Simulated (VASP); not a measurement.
A run of VASP 6.6.1 is set up as follows.

Contents of INCAR:

```
SYSTEM = CrB2
ALGO     = Fast           ! electronic algorithm
EDIFF    = 1E-7           ! SCF threshold, eV
ENCUT    = 520            ! plane-wave cutoff, eV
GGA      = PE             ! functional
ISIF     = 2              ! what is computed and relaxed
ISMEAR   = 0              ! smearing method
LASPH    = .True.         ! aspherical terms in the spheres
LCHARG   = .True.         ! write CHGCAR
LELF     = .True.         ! ELF
LREAL    = .False.        ! projectors in reciprocal space
LVHAR    = .True.       
LWAVE    = .False.        ! write WAVECAR
NBANDS   = 16             ! bands
NELM     = 80             ! most SCF steps
PREC     = Accurate       ! precision mode
SIGMA    = 0.05           ! smearing width, eV
```

KPOINTS

```
k-points
0
Gamma
  16 16 14
  0 0 0
```

POSCAR

```
CrB2
1.0
    2.9755774665      0.0000000000      0.0000000000
   -1.4877887333      2.5769256769      0.0000000000
    0.0000000000      0.0000000000      2.9381852203
Cr B
1 2
Direct
    0.0000000000      0.0000000000      0.0000000000
    0.3333333333      0.6666666667      0.5000000000
    0.6666666667      0.3333333333      0.5000000000
```

Potentials or basis: VASP PAW PBE potentials, release 64 (Cr_pv, B).

Run with:

```sh
$ cat potpaw_PBE.64/Cr_pv/POTCAR potpaw_PBE.64/B/POTCAR > POTCAR
$ mpirun -np 1 vasp_std > vasp.out
```

Estimate the pressure.

0.4 GPa.

Predict the band gap on the k mesh.

none (metal or under the smearing width).

Stress tensor (GPa, compression positive):
```
0.50 0.00 0.00
0.00 0.50 0.00
0.00 0.00 0.08
```

Spin polarisation is off, so any magnetic state and its effect on volume and gap are missing.

The PBE single point behind this (3 atoms in its input) needed 33 s (wall time) on one MPI rank of Intel Xeon 6975P-C (Granite Rapids). The host was shared with other jobs.
